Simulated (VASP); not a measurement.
# LaAs (Fm-3m) in VASP: settings compared

Aim: see how the results for LaAs move with the level of theory and the settings. Levels: PBE, PBEsol+D4. Tasks: single point.

All numbers are computed with VASP 6.6.1; they aren't measurements. Logs are shortened: lines on timing, memory, paths and dates and some standing lists are left out, and cuts for length are marked.

**1. The crystal as given**

It takes space group Fm-3m (No. 225, cubic). The conventional cell has a = 6.151 Å, b = 6.151 Å, c = 6.151 Å, α = 90.00°, β = 90.00°, γ = 90.00°. La (site symmetry m-3m) has 6 As at 3.08 Å as nearest neighbours. As (site symmetry m-3m) has 6 La at 3.08 Å as nearest neighbours.

**2. Single point, PBE (volume scaled by 0.98)**

The input, INCAR:

```
PREC = Accurate
ENCUT = 520
EDIFF = 1E-6
ISMEAR = -1
SIGMA = 0.05
LREAL = F
LASPH = T
NELM = 60
ALGO = Normal
ISIF = 2
LWAVE = F
LCHARG = T
GGA = PE
LELF = T
LVHAR = T
NBANDS = 15
```

The input, KPOINTS:

```
regular mesh
0
Gamma
  8 8 8
```

The input, POSCAR:

```
LaAs
1.0
    0.0000000000      3.0548584385      3.0548584385
    3.0548584385      0.0000000000      3.0548584385
    3.0548584385      3.0548584385      0.0000000000
La As
1 1
Direct
    0.5000000000      0.5000000000      0.5000000000
    0.0000000000      0.0000000000      0.0000000000
```

Potentials or basis: VASP PAW PBE potentials, release 64 (La, As).

Launch:

```
cat potpaw_PBE.64/La/POTCAR potpaw_PBE.64/As/POTCAR > POTCAR
mpirun -np 1 vasp_std > vasp.out
```

OUTCAR:

```text
PREC = Accurate
   ENCUT = 520
   EDIFF = 1E-6
   ISMEAR = -1
   LREAL = F
   LASPH = T
   NELM = 60
   ISIF = 2
   GGA = PE

 ion  position               nearest neighbor table
   1  0.500  0.500  0.500-   2 3.05   2 3.05   2 3.05   2 3.05   2 3.05   2 3.05
   2  0.000  0.000  0.000-   1 3.05   1 3.05   1 3.05   1 3.05   1 3.05   1 3.05

  LATTYP: Found a face centered cubic cell.
 ALAT       =     6.1097168770

  Lattice vectors:

 A1 = (   0.0000000000,   3.0548584385,   3.0548584385)
 A2 = (   3.0548584385,   0.0000000000,   3.0548584385)
 A3 = (   3.0548584385,   3.0548584385,   0.0000000000)

Analysis of symmetry for initial positions (statically):
=====================================================================
 Subroutine PRICEL returns:
 Original cell was already a primitive cell.

 Routine SETGRP: Setting up the symmetry group for a
 face centered cubic supercell.

 Subroutine GETGRP returns: Found 48 space group operations
 (whereof 48 operations were pure point group operations)
 out of a pool of 48 trial point group operations.

The static configuration has the point symmetry O_h .

Analysis of symmetry for dynamics (positions and initial velocities):
=====================================================================
 Subroutine PRICEL returns:
 Original cell was already a primitive cell.

 Routine SETGRP: Setting up the symmetry group for a
 face centered cubic supercell.

 Subroutine GETGRP returns: Found 48 space group operations
 (whereof 48 operations were pure point group operations)
 out of a pool of 48 trial point group operations.

The dynamic configuration has the point symmetry O_h .

 Subroutine INISYM returns: Found 48 space group operations
 (whereof 48 operations are pure point group operations),
 and found     1 'primitive' translations

----------------------------------------------------------------------------------------

                                     Primitive cell

  volume of cell :      57.0169

  direct lattice vectors                    reciprocal lattice vectors
     0.000000000  3.054858439  3.054858439    -0.163673705  0.163673705  0.163673705
     3.054858439  0.000000000  3.054858439     0.163673705 -0.163673705  0.163673705
     3.054858439  3.054858439  0.000000000     0.163673705  0.163673705 -0.163673705

  length of vectors
     4.320222235  4.320222235  4.320222235     0.283491174  0.283491174  0.283491174

  position of ions in fractional coordinates (direct lattice)
     0.500000000  0.500000000  0.500000000
     0.000000000  0.000000000  0.000000000

  ion indices of the primitive-cell ions
   primitive index   ion index
                 1           1
                 2           2

----------------------------------------------------------------------------------------

 KPOINTS: regular mesh

Automatic generation of k-mesh.
 Grid dimensions read from file:
 generate k-points for:    8    8    8

 Generating k-lattice:

  Cartesian coordinates                     Fractional coordinates (reciprocal lattice)
    -0.020459213  0.020459213  0.020459213     0.125000000  0.000000000  0.000000000
     0.020459213 -0.020459213  0.020459213     0.000000000  0.125000000  0.000000000
     0.020459213  0.020459213 -0.020459213     0.000000000  0.000000000  0.125000000

  Length of vectors
     0.035436397  0.035436397  0.035436397

  Shift w.r.t. Gamma in fractional coordinates (k-lattice)
     0.000000000  0.000000000  0.000000000

 Subroutine IBZKPT returns following result:
 ===========================================

 Found     29 irreducible k-points:

 Following reciprocal coordinates:
            Coordinates               Weight
  0.000000  0.000000  0.000000      1.000000
  0.125000  0.000000  0.000000      8.000000
  0.250000  0.000000  0.000000      8.000000
  0.375000  0.000000  0.000000      8.000000
  0.500000  0.000000  0.000000      4.000000
  0.125000  0.125000  0.000000      6.000000
[... 16 lines left out ...]
  0.500000  0.250000  0.125000     48.000000
 -0.375000  0.250000  0.125000     24.000000
 [... further k-points ...]
   k-points           NKPTS =     29   k-points in BZ     NKDIM =     29   number of bands    NBANDS=     15
   number of dos      NEDOS =    301   number of ions     NIONS =      2
   total plane-waves  NPLWV =  32768
   dimension x,y,z NGX =    32 NGY =   32 NGZ =   32
   dimension x,y,z NGXF=    64 NGYF=   64 NGZF=   64
   ions per type =               1   1
   NGX,Y,Z   is equivalent  to a cutoff of  12.31, 12.31, 12.31 a.u.
   NGXF,Y,Z  is equivalent  to a cutoff of  24.63, 24.63, 24.63 a.u.
 SYSTEM =  unknown system
   PREC   = accura    normal or accurate (medium, high low for compatibility)
   ISTART =      0    job   : 0-new  1-cont  2-samecut
   ICHARG =      2    charge: 1-file 2-atom 10-const
   ISPIN  =      1    spin polarized calculation?
   LNONCOLLINEAR =      F non collinear calculations
   LSORBIT =      F    spin-orbit coupling
   LASPH  =      T    aspherical Exc in radial PAW
   ENCUT  =  520.0 eV  38.22 Ry    6.18 a.u.   8.03  8.03  8.03*2*pi/ulx,y,z
   NELM   =     60;   NELMIN=  2; NELMDL= -5     # of ELM steps
   EDIFF  = 0.1E-05   stopping-criterion for ELM
   LREAL  =      F    real-space projection
   EDIFFG = 0.1E-04   stopping-criterion for IOM
   NSW    =      0    number of steps for IOM
   IBRION =     -1    ionic relax: 0-MD 1-quasi-New 2-CG
   NFREE  =      0    steps in history (QN), initial steepest desc. (CG)
   ISIF   =      2    stress and relaxation
   ISYM   =      2    0-nonsym 1-usesym 2-fastsym
   POTIM  = 0.5000    time-step for ionic-motion
   TEBEG  =    0.0;   TEEND  =   0.0 temperature during run
   PSTRESS=    0.0 pullay stress
   NELECT =      16.0000    total number of electrons
   NUPDOWN=      -1.0000    fix difference up-down
   EMIN   =  10.00;   EMAX   =-10.00  energy-range for DOS
   EFERMI =   0.00;   METHOD = LEGACY
   ISMEAR =    -1;   SIGMA  =   0.05  broadening in eV -4-tet -1-fermi 0-gaus
   EFERMI_NEDOS =   21; number of points for ismear=-14 and -15
   IALGO  =     38    algorithm
   IMIX   =      4    mixing-type and parameters
     AMIX     =   0.40;   BMIX     =  1.00
     AMIX_MAG =   1.60;   BMIX_MAG =  1.00
  volume/ion in A,a.u.               =      28.51       192.38
  Fermi-wavevector in a.u.,A,eV,Ry     =   1.071800  2.025408 15.629763  1.148755
  Thomas-Fermi vector in A             =   2.207551
   LORBIT       =      0    0 simple, 1 ext, 2 COOP (PROOUT), +10 PAW based schemes
   GGA     = PE    functional components
   LHFCALC =     F    Hartree Fock is set to
   AEXX    =    0.0000 exact exchange contribution
   IVDW    =     0    specifies the selected vdW correction
   LEPSILON=     F    determine dielectric tensor
   LRPA    =     F    only Hartree local field effects (RPA)
 non-spin polarized calculation
  energy-cutoff  :      520.00
  volume of cell :       57.02
 maximum number of plane-waves:      1572
   NGX = 17   NGY = 17   NGZ = 17

 number of electron      16.0000000 magnetization

 Free energy of the ion-electron system (eV)
  ---------------------------------------------------
  ext. energy  EPLUGINS =         0.00000000
  ---------------------------------------------------
  free energy    TOTEN  =       -12.68166179 eV

  energy without entropy =      -12.67916821  energy(sigma->0) =      -12.68041500

 E-fermi :   6.1519     XC(G=0):  -9.7217

 val. band max:        6.0610607299   @ k =   0.1250   0.1250   0.0000
 cond. band min:       6.1789741350   @ k =   0.3750   0.3750   0.0000
 fundamental gap:      0.1179134052
 Fermi energy:         6.1519374866

 k-point     1 :       0.0000    0.0000    0.0000
  band No.  band energies     occupation
      1     -25.8115      2.00000
      2      -9.3719      2.00000
      3      -9.3719      2.00000
      4      -9.3719      2.00000
      5      -3.7334      2.00000
      6       6.2911      0.11642
      7       6.2911      0.11642
      8       6.2911      0.11642
      9       7.8346      0.00000
     10       7.8346      0.00000
     11       7.8346      0.00000
     12       8.6387      0.00000
     13       8.7403      0.00000
     14       8.7403      0.00000
     15       9.1764      0.00000

 k-point     2 :       0.1250    0.0000    0.0000
  band No.  band energies     occupation
      1     -25.8054      2.00000
      2      -9.4797      2.00000
      3      -9.3773      2.00000
      4      -9.3773      2.00000
      5      -3.5360      2.00000
      6       5.5263      1.99999
      7       5.8334      1.99658
      8       5.8334      1.99658
      9       7.8401      0.00000
     10       8.0365      0.00000
     11       8.0365      0.00000
     12       8.8322      0.00000
     13       8.9119      0.00000
     14       8.9119      0.00000
     15       9.1783      0.00000

 k-point     3 :       0.2500    0.0000    0.0000
  band No.  band energies     occupation
      1     -25.7907      2.00000
      2      -9.7199      2.00000
      3      -9.3902      2.00000
      4      -9.3902      2.00000
      5      -3.0582      2.00000
      6       4.2891      2.00000
      7       5.1139      2.00000
      8       5.1139      2.00000
      9       7.9575      0.00000
     10       8.4508      0.00000
     11       8.4508      0.00000
     12       9.0150      0.00000
     13       9.0150      0.00000
     14       9.0334      0.00000
     15       9.1829      0.00000
[... 343 lines left out ...]
 k-point    23 :       0.5000    0.2500    0.1250
  band No.  band energies     occupation
      1     -25.7678      2.00000
      2      -9.8562      2.00000
      3      -9.5405      2.00000
      4      -9.4427      2.00000
      5      -2.7626      2.00000
      6       3.6984      2.00000
      7       4.7083      2.00000
      8       5.0613      2.00000
      9       7.9303      0.00000
     10       8.7703      0.00000
     11       8.8167      0.00000
     12       8.9631      0.00000
     13       9.0424      0.00000
     14       9.1059      0.00000
     15       9.1694      0.00000

 k-point    24 :      -0.3750    0.2500    0.1250
  band No.  band energies     occupation
      1     -25.7628      2.00000
      2      -9.9013      2.00000
      3      -9.5498      2.00000
      4      -9.4606      2.00000
      5      -2.6815      2.00000
      6       3.6196      2.00000
      7       4.7408      2.00000
      8       4.7692      2.00000
      9       8.3708      0.00000
     10       8.5448      0.00000
     11       8.8526      0.00000
     12       8.9899      0.00000
     13       9.0462      0.00000
     14       9.1177      0.00000
     15       9.1592      0.00000

 [... further k-points ...]

------------------------ aborting loop because EDIFF is reached ----------------------------------------

  FORCE on cell =-STRESS in cart. coord.  units (eV):
  Direction    XX          YY          ZZ          XY          YZ          ZX
  --------------------------------------------------------------------------------------
  -------------------------------------------------------------------------------------
  Total        1.0293160      1.0293160      1.0293160      0.0000000      0.0000000      0.0000000
  in kB       28.9238461     28.9238461     28.9238461      0.0000000      0.0000000      0.0000000
  external PRESSURE =      28.9238461 kB  Pullay stress =       0.0000000 kB

 VOLUME and BASIS-vectors are now :
 -----------------------------------------------------------------------------
  energy-cutoff  :      520.00
  volume of cell :       57.02
      direct lattice vectors                 reciprocal lattice vectors
     0.000000000  3.054858439  3.054858439    -0.163673705  0.163673705  0.163673705
     3.054858439  0.000000000  3.054858439     0.163673705 -0.163673705  0.163673705
     3.054858439  3.054858439  0.000000000     0.163673705  0.163673705 -0.163673705

 POSITION                                       TOTAL-FORCE (eV/Angst)
 -----------------------------------------------------------------------------------
      3.05486      3.05486      3.05486        -0.000000     -0.000000     -0.000000
      0.00000      0.00000      0.00000         0.000000      0.000000      0.000000
 -----------------------------------------------------------------------------------
    total drift:                                0.000000     -0.000000      0.000000

  FREE ENERGIE OF THE ION-ELECTRON SYSTEM (eV)
  ---------------------------------------------------
  free  energy   TOTEN  =       -12.6816617861 eV

  energy  without entropy=      -12.6791682105  energy(sigma->0) =      -12.68041500
```

Wall time 25 s (1 thread of Intel Xeon Platinum 8259CL at 2.50GHz (Skylake/Cascade Lake), shared host); peak memory 0.19 GiB.

What came out:

```yaml
Free_energy: -12.6817 eV
Pressure: 2.9 GPa
Band_gap_on_the_k_mesh: none (metal or under the smearing width)
```

**3. Single point, PBE**

The input, INCAR:

```
SYSTEM = LaAs
  ALGO = Fast
  EDIFF = 1E-6
  ENCUT = 520
  GGA = PE
  ISIF = 2
  ISMEAR = -1
  LASPH = .True.
  LCHARG = .True.
  LELF = .True.
  LREAL = .False.
  LVHAR = .True.
  LWAVE = .False.
  NBANDS = 15
  NELM = 100
  PREC = Accurate
  SIGMA = 0.04
```

The input, KPOINTS:

```
k-points
0
Gamma
  3 3 3
  0 0 0
```

The input, POSCAR:

```
LaAs
1.0
    0.0000000000      3.0755000000      3.0755000000
    3.0755000000      0.0000000000      3.0755000000
    3.0755000000      3.0755000000      0.0000000000
La As
1 1
Direct
    0.5000000000      0.5000000000      0.5000000000
    0.0000000000      0.0000000000      0.0000000000
```

Potentials or basis: VASP PAW PBE potentials, release 64 (La, As).

Launch:

```
cat potpaw_PBE.64/La/POTCAR potpaw_PBE.64/As/POTCAR > POTCAR
mpirun -np 1 vasp_std > vasp.out
```

Wall time 14 s (1 thread of Intel Xeon Platinum 8259CL at 2.50GHz (Skylake/Cascade Lake), shared host); peak memory 0.18 GiB.

Results (log left out):

```
Free energy            : -12.5020 eV
Pressure               : 2.2 GPa
Band gap on the k mesh : none (metal or under the smearing width)
```

Levels at points of the mesh, in eV from the Fermi level:
| k point | band 4 | band 5 | band 6 | band 7 | band 8 | band 9 | band 10 | band 11 | band 12 | band 13 |
| --- | --- | --- | --- | --- | --- | --- | --- | --- | --- | --- |
| (0.00, 0.00, 0.00) | -15.73 | -9.97 | 0.00 | 0.00 | 0.00 | 1.53 | 1.53 | 1.53 | 2.34 | 2.41 |

Caveat: the k mesh is coarse (spacing up to 0.59 Å⁻¹), so the values aren't converged. Spin-orbit coupling is left out, which matters for the levels of La.

**4. Single point, PBEsol+D4, collinear spin, zero start**

The input, INCAR:

```
ALGO = Normal
EDIFF = 1E-6
ENCUT = 520
GGA = PS
ISIF = 2
ISMEAR = -5
ISPIN = 2
IVDW = 13
LASPH = T
LCHARG = F
LMAXMIX = 6
LORBIT = 11
LREAL = F
LWAVE = F
MAGMOM = 0 0
NBANDS = 19
NELM = 150
NUPDOWN = 0.0
PREC = Accurate
SIGMA = 0.05
```

The input, KPOINTS:

```
k-points
0
Gamma
  6 6 6
```

The input, POSCAR:

```
LaAs
1.0
    0.0111010000      3.1166610000      3.0902850000
    3.0856820000      0.0105600000      3.0908250000
    3.0522770000      3.0837950000      0.0439660000
La As
1 1
Direct
    0.5000000000      0.5000000000      0.5000000000
    0.0000000000      0.0000000000      0.0000000000
```

Launch:

```
cat potpaw_PBE.64/La/POTCAR potpaw_PBE.64/As/POTCAR > POTCAR
mpirun -np 1 vasp_std > vasp.out
```

Run time: 3.4 min. Hardware: 1 thread of Intel Xeon Platinum 8259CL at 2.50GHz (Skylake/Cascade Lake), shared host; peak memory 0.38 GiB.

The run converged. Its results:

```
Free energy                                           : -13.9336 eV
Pressure                                              : -2.4 GPa
Net moment                                            : 0.00 μB per cell
Valence electrons inside the program's atomic spheres : La 8.48; As 2.84
Dispersion energy per atom                            : -0.211 eV
```

Stress tensor (GPa, compression positive):
```
-1.96  0.16 -0.37
 0.16 -3.22 -0.36
-0.37 -0.36 -2.16
```

Caveat: the PAW data sets were made with another functional, which shifts forces and pressure a little; the total moment is fixed, so each spin has its own Fermi level. The run has no spin-orbit coupling, so splittings on La are missing.

**5. Overview**

| level | spin | fixed moment (μB) | cell | k mesh | smearing | mesh quality | gap on the mesh (eV) | pressure (GPa) |
| --- | --- | --- | --- | --- | --- | --- | --- | --- |
| PBE | off | - | volume scaled by 0.98 | 8 × 8 × 8 | fermi-dirac 0.05 eV | not flagged | none | 2.9 |
| PBE | off | - | Fm-3m, 29.09 Å³/atom | 3 × 3 × 3 | fermi-dirac 0.04 eV | coarse | none | 2.2 |
| PBEsol+D4 | collinear, zero start | 0.0 | P-1, 29.09 Å³/atom | 6 × 6 × 6 | tetrahedron | not flagged | - | -2.4 |

Alike in all rows: task single point; potentials or basis VASP PAW PBE potentials, release 64 (La, As); cutoff (eV) 520.

Caveats: some runs use coarse meshes; the PAW data sets were made with another functional, which shifts forces and pressure a little (some runs); the total moment is fixed, so each spin has its own Fermi level (some runs).

Total energies depend on the potentials used, so only differences within one code and one set of settings carry meaning.
